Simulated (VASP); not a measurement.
# A slab model of the (1 0 1) face of SrLi2SnS4, part 2 of 2

How does the (1 0 1) face of SrLi2SnS4 behave as a surface? The start is a cell from a database of measured crystal structures.

VASP 6.6.1, plane waves and PAW; the level of theory is named at each step.

So far. Step 2 (The bulk reference): Energy at zero smearing: -37.85879 eV. Step 4 (Going on with the relaxation): The run ended after 2 ionic steps, 0.000 eV below its first step, once the forces on the free atoms met EDIFFG = -0.03.

### Step 5. Potential and states of the slab

A static run writes the electrostatic potential without exchange and correlation (LVHAR), which is flat in the vacuum and gives the level to count from. The dipole correction cancels the field that unlike faces would set up across the vacuum.

Input file INCAR:

```
SYSTEM = SrLi2SnS4
PREC = Normal
ENCUT = 300
EDIFF = 1E-06
NELM = 120
ISMEAR = 0
SIGMA = 0.05
LREAL = Auto
ALGO = Fast
GGA = PE
IVDW = 12
NBANDS = 112
LORBIT = 11
LWAVE = .TRUE.
LCHARG = .TRUE.
LASPH = .TRUE.
IDIPOL = 3
LDIPOL = .TRUE.
DIPOL = 0.5 0.5 0.507
LVHAR = .TRUE.
LVACPOTAV = .TRUE.
LELF = .TRUE.
NEDOS = 1500
```

Input file POSCAR:

```
SrLi2SnS4
1.0
    6.1518144884      0.0000000000      0.0000000000
    2.5478143123      5.5994163741      0.0000000000
    0.0000000000      0.0000000000     29.1946039690
Li S Sr Sn
6 12 3 3
Direct
    0.3535676400      0.3535676400      0.2568967900
    0.0607029300      0.0607029300      0.3441788400
    0.7678382100      0.7678382100      0.4314608900
    0.4740983178      0.4755748466      0.5182049044
    0.1858423046      0.1803263718      0.6043398124
    0.8932600472      0.8882019237      0.6992412792
    0.1918294200      0.7786294200      0.2792305200
    0.6356411500      0.2224411500      0.3218451100
    0.0217233900      0.4349233900      0.3816647400
    0.3936177500      0.8068177500      0.3939750000
    0.6060999900      0.1928999900      0.4537946300
    0.0499117200      0.6367117200      0.4964092200
    0.4283295200      0.8483405947      0.5554639390
    0.8066602784      0.2281242875      0.5682390202
    0.0226636487      0.6063444485      0.6300558837
    0.4740723165      0.0391490495      0.6691871272
    0.8282695988      0.2671156384      0.7326878621
    0.2464299501      0.6328855633      0.7417823151
    0.7071352800      0.7071352800      0.3005378200
    0.1214058500      0.1214058500      0.4751019200
    0.5415007505      0.5321686863      0.6509483681
    0.4142705700      0.4142705700      0.3878198700
    0.8236026354      0.8316304650      0.5629117237
    0.1822913855      0.3017730409      0.7209339223
```

Input file KPOINTS:

```
Automatic mesh
0
Gamma
3 3 1
0 0 0
```

Potentials, in the order of the species: Li, S, Sr_sv and Sn (PBE family, release 64).

The run is started by

```bash
mpirun -np 4 vasp_std
```

Wall time 85 s (4 MPI ranks of Intel Xeon 6975P-C (Granite Rapids), shared host); peak memory 0.79 GiB.

Numbers from this step:

```
electronic cycles                                 : 26
Fermi energy                                      : -0.5761 eV
dipole moment                                     : 0, 0, 0.4356 e·Å
vacuum levels                                     : 5.172, 2.881 eV
ionisation potentials of the upper and lower face : 5.986, 3.695 eV
electron affinities of the upper and lower face   : 4.202, 1.911 eV
```

The density of states has structure finer than the step of the table below, so its rows give means over 0.5 eV, whole bins alone (the curve runs from -12.0 to 9.67 eV). Peaks (eV: height): total -11.67: 36.5, -2.05: 27.4, 6.60: 27.5, 7.27: 27.5; Li s 6.12: 0.314, 6.89: 0.406, 7.37: 0.566, 8.04: 0.859; Li p 7.27: 1.15, 7.75: 1.20, 8.04: 1.43, 8.33: 0.940; S s -11.67: 23.4, -10.03: 9.18; S p -3.30: 7.00, -2.05: 11.6, -1.00: 13.4, -0.52: 6.96.

Means over bins of 0.096 eV. Table of density of states by energy, zero at the valence-band top; means over each step; 7 of 9 lines; values in states/eV/cell:

| energy (eV) | total | Li s | Li p | S s | S p | Sr s | Sr d |
| --- | --- | --- | --- | --- | --- | --- | --- |
| -11.5 | 23.8 | 0.0356 | 0.0701 | 15.3 | 0.0756 | 0.00503 | 0.0188 |
| -11.0 | 2.69 | 0.00235 | 0.00575 | 1.74 | 0.0175 | 2.5e-4 | 0.00181 |
| -10.5 | 0.00431 | 1.4e-5 | 1.4e-5 | 0.00279 | 0 | 7.0e-6 | 7.0e-6 |
| -10.0 | 4.01 | 0.0107 | 0.0172 | 2.62 | 0.00301 | 0.00198 | 0.00439 |
| -9.5 | 0 | 0 | 0 | 0 | 0 | 0 | 0 |
| -9.0 | 0 | 0 | 0 | 0 | 0 | 0 | 0 |
| -8.5 | 0 | 0 | 0 | 0 | 0 | 0 | 0 |
| -8.0 | 0 | 0 | 0 | 0 | 0 | 0 | 0 |
| -7.5 | 0 | 0 | 0 | 0 | 0 | 0 | 0 |
| -7.0 | 0.256 | 2.5e-4 | 4.8e-4 | 0.0381 | 0.0420 | 1.9e-4 | 2.9e-4 |
| -6.5 | 7.68 | 0.0155 | 0.0273 | 1.03 | 1.31 | 0.00418 | 0.0115 |
| -6.0 | 4.06 | 0.00681 | 0.00955 | 0.551 | 0.654 | 0.00214 | 0.00508 |
| -5.5 | 0.00119 | 4.4e-6 | 0 | 1.3e-4 | 2.0e-4 | 0 | 0 |
| -5.0 | 0 | 0 | 0 | 0 | 0 | 0 | 0 |
| -4.5 | 0.259 | 6.8e-4 | 0.00224 | 0.00202 | 0.0839 | 3.3e-4 | 0.00127 |
| -4.0 | 8.62 | 0.0382 | 0.0630 | 0.0839 | 2.83 | 0.0166 | 0.0371 |
| -3.5 | 12.6 | 0.108 | 0.0782 | 0.168 | 4.41 | 0.0327 | 0.0422 |
| -3.0 | 13.3 | 0.152 | 0.114 | 0.170 | 4.87 | 0.0448 | 0.0469 |
| -2.5 | 15.5 | 0.215 | 0.227 | 0.111 | 6.10 | 0.0592 | 0.0749 |
| -2.0 | 22.5 | 0.175 | 0.385 | 0.131 | 9.52 | 0.0459 | 0.213 |
| -1.5 | 20.9 | 0.0753 | 0.235 | 0.104 | 9.51 | 0.0212 | 0.245 |
| -1.0 | 23.7 | 0.0724 | 0.281 | 0.0901 | 11.4 | 0.0176 | 0.217 |
| -0.5 | 9.98 | 0.0397 | 0.145 | 0.0482 | 4.76 | 0.00585 | 0.0795 |
| 0.0 | 4.85 | 0.00487 | 0.0382 | 0.0110 | 2.24 | 0.00167 | 0.0343 |
| 0.5 | 0 | 0 | 0 | 0 | 0 | 0 | 0 |
| 1.0 | 0 | 0 | 0 | 0 | 0 | 0 | 0 |
| 1.5 | 0.178 | 0.00452 | 0.00125 | 0.0115 | 0.0276 | 0.00346 | 9.4e-4 |
| 2.0 | 8.44 | 0.0417 | 0.0538 | 0.264 | 2.21 | 0.0206 | 0.106 |
| 2.5 | 6.59 | 0.0873 | 0.125 | 0.193 | 1.16 | 0.0284 | 0.222 |
| 3.0 | 6.30 | 0.0523 | 0.119 | 0.119 | 0.859 | 0.0321 | 0.277 |
| 3.5 | 7.79 | 0.0414 | 0.244 | 0.127 | 0.661 | 0.0532 | 0.853 |
| 4.0 | 15.5 | 0.138 | 0.346 | 0.429 | 0.990 | 0.0782 | 1.79 |
| 4.5 | 20.2 | 0.176 | 0.429 | 0.480 | 1.40 | 0.0972 | 2.62 |
| 5.0 | 18.5 | 0.139 | 0.382 | 0.401 | 1.18 | 0.188 | 2.91 |
| 5.5 | 21.1 | 0.112 | 0.376 | 0.316 | 1.38 | 0.196 | 3.55 |
| 6.0 | 23.7 | 0.229 | 0.535 | 0.318 | 1.70 | 0.141 | 4.06 |
| 6.5 | 20.5 | 0.293 | 0.543 | 0.187 | 1.22 | 0.134 | 3.62 |
| 7.0 | 20.8 | 0.329 | 0.582 | 0.176 | 1.44 | 0.272 | 3.25 |
| 7.5 | 18.4 | 0.369 | 0.849 | 0.195 | 1.28 | 0.234 | 1.75 |
| 8.0 | 15.0 | 0.442 | 0.968 | 0.218 | 0.931 | 0.104 | 0.972 |
| 8.5 | 5.17 | 0.139 | 0.427 | 0.0747 | 0.352 | 0.0238 | 0.298 |
| 9.0 | 0.0414 | 9.1e-4 | 0.00396 | 5.9e-4 | 0.00355 | 4.7e-5 | 0.00366 |

The planar average of the electrostatic potential oscillates, so the rows of the table below give means over windows of 1 Å about each position, cut where the curve ends. Its maxima inside the range that stand out by 2 % of the span (Å: eV): 8.8: -2.52, 10.2: 0.335, 12.4: 0.253, 13.9: -2.65, 15.3: 0.278, 17.6: 0.349, 18.9: -3.23, 20.3: -1.33, 28.8: 5.75. Its minima: 8.2: -3.65, 9.3: -3.39, 11.4: -8.71, 13.3: -3.55, 14.4: -3.58, 16.5: -8.71, 18.5: -3.60, 19.5: -3.83, 21.4: -7.89.

Zero at the Fermi level. Table of planar average of the electrostatic potential by height; means over each step:

| height (Å) | planar average of the electrostatic potential (eV) |
| --- | --- |
| 0 | 4.16 |
| 1 | 3.46 |
| 2 | 3.46 |
| 3 | 3.46 |
| 4 | 3.46 |
| 5 | 3.44 |
| 6 | 3.27 |
| 7 | 1.93 |
| 8 | -2.63 |
| 9 | -2.98 |
| 10 | -0.952 |
| 11 | -5.96 |
| 12 | -3.03 |
| 13 | -2.21 |
| 14 | -3.11 |
| 15 | -1.32 |
| 16 | -5.32 |
| 17 | -3.85 |
| 18 | -1.58 |
| 19 | -3.48 |
| 20 | -2.28 |
| 21 | -5.01 |
| 22 | -1.87 |
| 23 | 5.19 |
| 24 | 5.72 |
| 25 | 5.75 |
| 26 | 5.75 |
| 27 | 5.75 |
| 28 | 5.75 |
| 29 | 5.70 |

Density of states in the PAW spheres, an atom over height of the layer and energy from the Fermi level.

Values in states/eV, 12 rows by 16 columns, each cell a mean:
```
0.02 0.02 0.00 0.00 0.00 0.00 0.00 0.00 0.00 0.00 0.00 0.00 0.00 0.00 0.00 0.00
0.52 0.54 0.15 0.05 0.09 0.06 0.03 0.02 0.02 0.02 0.02 0.05 0.08 0.09 0.26 0.67
0.46 0.50 0.23 0.55 0.39 0.29 0.58 0.67 0.36 0.48 0.65 0.54 0.32 0.28 0.53 1.05
0.13 0.16 0.58 0.66 0.54 0.36 0.70 0.58 0.30 0.48 0.57 0.60 0.37 0.33 0.49 0.64
0.08 0.10 0.67 0.46 0.41 0.27 0.46 0.52 0.30 0.46 0.51 0.49 0.28 0.26 0.42 0.34
0.03 0.04 0.42 0.36 0.77 0.21 0.33 0.29 0.20 0.63 0.33 0.29 0.22 0.21 0.63 0.39
0.01 0.02 0.24 0.21 0.61 0.10 0.26 0.26 0.12 0.66 0.22 0.29 0.12 0.11 0.35 0.14
0.00 0.00 0.01 0.02 0.03 0.01 0.00 0.00 0.01 0.03 0.02 0.00 0.00 0.00 0.00 0.00
0.00 0.00 0.00 0.00 0.00 0.00 0.00 0.00 0.00 0.00 0.00 0.00 0.00 0.00 0.00 0.00
0.00 0.00 0.01 0.01 0.09 0.01 0.01 0.03 0.01 0.15 0.03 0.02 0.08 0.08 0.81 0.23
0.00 0.00 0.12 0.12 0.69 0.06 0.13 0.11 0.06 0.71 0.11 0.13 0.02 0.02 0.12 0.04
0.00 0.00 0.00 0.00 0.00 0.00 0.00 0.00 0.00 0.00 0.00 0.00 0.00 0.00 0.00 0.00
```
Columns: height of the layer (Å) from 7.5 to 21.7 (not evenly spaced); rows upwards: energy from the Fermi level (eV) from -7.9 to 0.5.

Force by atom:

| atom | x (eV/Å) | y (eV/Å) | z (eV/Å) | size |
| --- | --- | --- | --- | --- |
| Li1 | 0.23 | 0.66 | 0.76 | 1.03 |
| Li2 | 0.00 | -0.28 | -0.12 | 0.31 |
| Li3 | -0.03 | 0.00 | 0.01 | 0.03 |
| Li4 | 0.00 | 0.00 | 0.00 | 0.01 |
| Li5 | 0.00 | 0.00 | 0.00 | 0.01 |
| Li6 | 0.01 | 0.02 | 0.00 | 0.02 |
| S7 | -0.11 | -0.30 | -0.74 | 0.81 |
| S8 | 0.32 | -0.67 | -0.92 | 1.18 |
| S9 | -0.62 | -0.01 | -0.03 | 0.62 |
| S10 | 0.34 | 0.42 | 0.21 | 0.57 |
| S11 | 0.13 | -0.27 | 0.34 | 0.46 |
| S12 | 0.04 | -0.10 | -0.12 | 0.16 |
| S13 | -0.01 | 0.01 | 0.00 | 0.01 |
| S14 | 0.01 | 0.01 | 0.00 | 0.01 |
| S15 | 0.00 | 0.00 | 0.01 | 0.01 |
| S16 | 0.01 | 0.00 | -0.02 | 0.02 |
| S17 | -0.03 | 0.01 | -0.01 | 0.03 |
| S18 | 0.00 | 0.02 | 0.00 | 0.02 |
| Sr19 | -0.11 | 0.13 | 0.79 | 0.80 |
| Sr20 | -0.01 | 0.00 | -0.06 | 0.06 |
| Sr21 | 0.00 | 0.01 | 0.01 | 0.02 |
| Sn22 | -0.17 | 0.35 | -0.08 | 0.40 |
| Sn23 | 0.00 | 0.00 | -0.02 | 0.02 |
| Sn24 | 0.00 | 0.01 | 0.00 | 0.01 |

Electrostatic potential energy in the cb plane at fractional x = 0.182, with atoms of Li and S and Sn within 0.2 Å of it. With pseudopotentials it is smooth inside the atoms' cores, unlike the true potential.

Values in eV, 9 rows by 16 columns, each cell a mean:
```
 -6   0   0   1   0  -7  -4   2   3   3   3   3   4   4   5   5
-27   2   3   2   3   1   2   3   3   4   3   3   2  -4   3   5
-22   4   3   2   3   2  -2   3   3   3   2   3  -3 -32  -6   5
  1   4   1   0   2  -1 -18   1   3   1  -4   2  -3 -30  -4   5
  3   4  -2  -4   2   1  -5   2   3   1  -4   1  -9 -11   2   5
  2   3  -4  -5   2   1   1   3   2   1   1  -2 -29 -26   0   5
  2   3   1   0   0  -8  -4   2   0 -12  -1  -3 -30 -29  -1   4
  3   1   1   3  -4 -20 -13   1  -1 -19  -3   1 -15 -13   2   4
  3  -3  -2   2  -4 -19 -13   1   2  -3   1   3   2   2   4   5
```
Columns run along c (16.0 Å, from fractional 0.29 to 0.83 of the cell; values clipped at the 3rd and 97th percentile), rows up along b (6.2 Å). Atoms in or near the plane, at fractional coordinates: Li at (0.60, 0.18), Sn at (0.72, 0.30).

Valence density in the cb plane at fractional x = 0.182, with atoms of Li and S and Sn within 0.2 Å of it. It is the smooth field of the valence electrons, not physical close to the nuclei.

Values in e/Å³, 9 rows by 16 columns, each cell a mean:
```
0.0 0.1 0.5 0.4 0.1 0.2 0.2 0.1 0.4 0.1 0.1 0.1 0.0 0.0 0.0 0.0
0.0 0.2 0.8 0.8 0.1 0.1 0.2 0.1 0.1 0.1 0.1 0.1 0.0 0.0 0.0 0.2
0.0 0.2 0.8 0.7 0.1 0.1 0.1 0.0 0.2 0.4 0.1 0.0 0.1 0.2 0.1 0.6
0.0 0.1 0.3 0.2 0.1 0.1 0.1 0.1 0.4 0.8 0.1 0.1 0.4 0.4 0.1 0.6
0.0 0.0 0.1 0.0 0.1 0.4 0.3 0.1 0.3 0.5 0.1 0.1 0.4 0.4 0.1 0.3
0.0 0.0 0.0 0.0 0.1 0.6 0.4 0.1 0.1 0.1 0.0 0.0 0.1 0.2 0.1 0.1
0.0 0.0 0.0 0.0 0.1 0.3 0.2 0.1 0.5 0.1 0.0 0.0 0.0 0.1 0.2 0.0
0.0 0.0 0.0 0.0 0.0 0.1 0.1 0.4 2.2 0.6 0.1 0.0 0.0 0.1 0.1 0.2
0.0 0.0 0.1 0.1 0.0 0.1 0.1 0.4 2.2 0.6 0.1 0.1 0.0 0.0 0.1 0.1
```
Columns run along c (16.0 Å, from fractional 0.19 to 0.74 of the cell), rows up along b (6.2 Å). Atoms in or near the plane, at fractional coordinates: Li at (0.60, 0.18), S at (0.28, 0.78), Sn at (0.72, 0.30).

ELF in the cb plane at fractional x = 0.182, with atoms of Li and S and Sn within 0.2 Å of it. It is the smooth field of the valence electrons, not physical close to the nuclei.

Values, 9 rows by 16 columns, each cell a mean:
```
0.80 0.69 0.21 0.43 0.10 0.30 0.20 0.03 0.04 0.04 0.10 0.13 0.05 0.01 0.00 0.00
0.60 0.59 0.10 0.25 0.19 0.11 0.08 0.11 0.11 0.18 0.68 0.74 0.45 0.10 0.00 0.00
0.20 0.19 0.17 0.79 0.68 0.12 0.11 0.60 0.48 0.31 0.83 0.85 0.73 0.20 0.03 0.00
0.35 0.20 0.21 0.83 0.85 0.27 0.30 0.85 0.68 0.27 0.74 0.78 0.68 0.23 0.00 0.00
0.76 0.48 0.13 0.73 0.83 0.25 0.38 0.86 0.60 0.29 0.75 0.72 0.39 0.08 0.02 0.00
0.80 0.58 0.07 0.27 0.45 0.09 0.25 0.64 0.28 0.46 0.77 0.69 0.19 0.02 0.00 0.00
0.71 0.43 0.21 0.45 0.09 0.03 0.02 0.09 0.16 0.56 0.77 0.74 0.19 0.02 0.00 0.00
0.24 0.11 0.57 0.78 0.32 0.11 0.05 0.03 0.30 0.41 0.69 0.58 0.13 0.02 0.00 0.00
0.37 0.28 0.55 0.79 0.30 0.27 0.17 0.03 0.22 0.14 0.20 0.16 0.03 0.01 0.00 0.00
```
Columns run along c (16.0 Å, from fractional 0.37 to 0.91 of the cell), rows up along b (6.2 Å). Atoms in or near the plane, at fractional coordinates: Li at (0.60, 0.18), Sn at (0.72, 0.30).

The density of states holds every band computed, so its fall toward the upper end of the range is no gap.

The map of layer states is cut here 0.5 eV above the Fermi level, so it leaves out the states above that.

The vacuum level lies 5.99 eV above the highest filled level at the upper face; the two faces differ by 2.29 eV, the step that the slab's dipole of 0.436 e·Å makes.

VASP counts the dipole in electrons times Å, so a positive number points the physical dipole along −c.

The program found no field-free point at its default tolerance, but its printed level agrees with the flat part of the planar average.

### Step 6. Tunnelling image, filled states within 1.5 eV

A partial density over this window, at constant height above the top atom, is the Tersoff-Hamann picture of a tunnelling image.

Input file INCAR:

```
SYSTEM = SrLi2SnS4
PREC = Normal
ENCUT = 300
EDIFF = 1E-05
NELM = 120
ISMEAR = 0
SIGMA = 0.05
LREAL = Auto
ALGO = Fast
GGA = PE
IVDW = 12
NBANDS = 112
LWAVE = .FALSE.
LCHARG = .FALSE.
LASPH = .TRUE.
ISTART = 1
LPARD = .TRUE.
NBMOD = -2
EINT = -2.314 -0.794
LSEPB = .FALSE.
LSEPK = .FALSE.
```

POSCAR is that of step 5.

KPOINTS is that of step 5.

The WAVECAR or CHGCAR of an earlier step is read.

The run is started by

```bash
mpirun -np 4 vasp_std
```

Run time: 2.8 s. Hardware: 4 MPI ranks; 7.9 s of CPU time.

Local density of states in the window along a and b. Constant height, 2.5 Å above the top atom.

Ten even steps from '0' (0.02 × 1e-3 e/Å³) to '9' (1.60 × 1e-3 e/Å³), each cell a mean:
```
111111000000000000000000000111
111111110000000000000000000111
222222211100000000000000000111
233333332211000000000000000112
344555544321100000000000001112
345677765433211000000000001122
346788887654321100000000000112
345789999865432110000000000112
245679999876532111000000000112
234567899886543211111000000111
123456788876543221111111111111
112234566665543221111111111111
111223344544432221112222222111
111112233333322211122223332221
111111122222221111112233333322
211111111111111111112233333332
211111001111110001111223333332
221110000000000000011122333332
211110000000000000001112222222
111110000000000000000011122222
111100000000000000000000111111
111110000000000000000000011111
```
Columns: along a (fractional) from 0 to 0.982; rows upwards: along b (fractional) from 0 to 0.982.

Partial charge density in the cb plane at fractional x = 0.182, with atoms of Li and S and Sn within 0.2 Å of it. It is the smooth field of the valence electrons, not physical close to the nuclei.

Ten even steps from '0' (-0.10 Å⁻³) to '9' (0.59 Å⁻³), each cell a mean:
```
11111111111111111123454322112222211111111111
11111111111111111236998632112222211111111111
11111111111111111248948852111222211111111111
11111111111111111248707952111122111112221111
11111111111111111236889842111111111122332211
11111111111111111234676532111111111123443211
11111111111111111123343221111111111122454221
11111111111111111122222211111221111112343211
11111111111111111111111111122222111111222211
11111111111111111111111111122222111111122111
11111111111111111111111111122322211111111111
11111111111111111111111111122222111111111111
11111111111111111111111111112221111111111111
11111111111111111111111111111111111111111111
11111111111111111111111111111111111111111111
11111111111111111112222221111111111111111111
```
Columns run along c (16.0 Å, from fractional 0.02 to 0.56 of the cell), rows up along b (6.2 Å). Atoms in or near the plane, at fractional coordinates: S at (0.28, 0.78).

Shared out to the nearest atoms, the partial charge density (by size) has 86 % on S; its largest share on one atom is 17 % (S7), and it takes 11 of the 24 atoms to pass 80 %.

Between its 5th and 95th percentile the partial density varies by a factor of 32, which sets the contrast of the image.

### Step 7. Tunnelling image, empty states within 1.5 eV

INCAR: that of step 6 with these lines changed.

```diff
@@ -18,3 +18,3 @@
 NBMOD = -2
-EINT = -2.314 -0.794
+EINT = 0.95 2.47
 LSEPB = .FALSE.
```

POSCAR is that of step 6.

KPOINTS is that of step 6.

The run starts from files that an earlier step left in the folder.

The run is started by

```bash
mpirun -np 4 vasp_std
```

Elapsed: 3 s, on 4 MPI ranks; 8.4 s of CPU time.

Local density of states in the window along a and b. Constant height, 2.5 Å above the top atom.

Ten even steps from '0' (0.04 × 1e-3 e/Å³) to '9' (1.47 × 1e-3 e/Å³), each cell a mean:
```
001122344455443322211110000000
011122334444433222111100000000
011122333333332221111000000000
011122333333322211100000000000
001122334433322111100000000000
001122334433322111000000000000
000112233333322111000000000000
000001122333322111000000000000
000000112222221111000000000000
000000001111111110000000000000
000000000001111100000000000000
111111100000000000000000000000
122222221110000000000000000001
123444443221111000000000000001
234566665443221111111000000001
134567887765432211111110000000
124578999876543222111111000000
123467999987654332221111000000
012356899998765432222111100000
011345678888765433222111100000
001234567777655433221111100000
001123455666554332221111100000
```
Columns: along a (fractional) from 0 to 0.982; rows upwards: along b (fractional) from 0 to 0.982.

Partial charge density in the cb plane at fractional x = 0.182, with atoms of Li and S and Sn within 0.2 Å of it. It is the smooth field of the valence electrons, not physical close to the nuclei.

Ten even steps from '0' (-0.03 Å⁻³) to '9' (0.19 Å⁻³), each cell a mean:
```
21111111111111111112222211111111111112111111
32211111111111111111222221111111111222211111
22211111111111111111222221111111112344321111
12211111111111111111122211111111122466422111
22211111111111111111111111111111113553321111
22111111111111222111111111111111112564321111
21111111111112233211111111112222112478521111
21111111111112233211111111122333332244311111
22111111111112222211111111122334565322111111
32211112221111122111111111111235895223432111
32211112221111111111111111111125983016753111
32211111111111111111111111111124663027963211
22211111111111111111111111111112455569953211
22111111111111111111111111111111224567642111
11111111111111111111111111111111112234321111
11111111111111111111122111111111111122211111
```
Columns run along c (16.0 Å, from fractional 0.29 to 0.83 of the cell), rows up along b (6.2 Å). Atoms in or near the plane, at fractional coordinates: Li at (0.60, 0.18), Sn at (0.72, 0.30).

Shared out to the nearest atoms, the partial charge density (by size) has 47 % on S; its largest share on one atom is 15 % (Li1), and it takes 13 of the 24 atoms to pass 80 %.

Between its 5th and 95th percentile the partial density varies by a factor of 20, which sets the contrast of the image.

### Step 8. Derived quantities

This step: slab, PBE + D3(BJ); plane waves and PAW (VASP 6.6.1).

Derived from the runs above.

This step gave:

| Item | Value |
| --- | --- |
| surface energy, as cut | 1.195 J/m² |
| relaxation gain | 0.2244 J/m² |
| surface energy, relaxed | 0.9703 J/m² |
| ionisation potential at the upper face | 5.986 eV |

The surface energy as cut is the slab's energy at the first step, less 24 times the bulk energy an atom (-4.7323 eV), over twice the area of 34.45 Å².

### Step 9. Summary of results

```json
{
  "surface energy, relaxed": "0.970 J/m²",
  "surface energy, as cut": "1.19 J/m²",
  "ionisation potential of the slab": "5.99 eV"
}
```

What this shows: The ionisation potential is 5.99 eV at the upper face and 3.70 eV at the lower, which was held as cut. The surface costs 0.97 J/m². Relaxing the upper layers lowers the surface energy from 1.19 to 0.97 J/m². The value as cut is the mean over both faces, and the gain of the relaxation is booked to the faces that were free. The atom that ends on top (S) moved inwards by 0.04 Å. Semilocal band edges put the ionisation potential too low and the gap too small. The two faces are unlike, so this surface energy mixes both and is that of neither alone. The cell in the plane was kept as given and was not relaxed here. The slab has a gap, so the level below the vacuum is counted from the highest filled level.

[Lines on the potential files, build, host, timing and source positions are cut from VASP's logs without a mark.]

[Logs are printed without paths, hosts, clocks, repeated set-up lines and the standing remarks that a program may print on its own settings, such as how far it seeks lower states.]

[Hosts, paths, dates, database ids (printed as entryN), source tags and the programs' standing remarks are cut or masked in the printed files.]

[In band tables of VASP the shares of atoms and orbitals are scaled to a sum of 1 inside the atoms' spheres.]

[Runs that stopped without an error message from VASP are left out.]
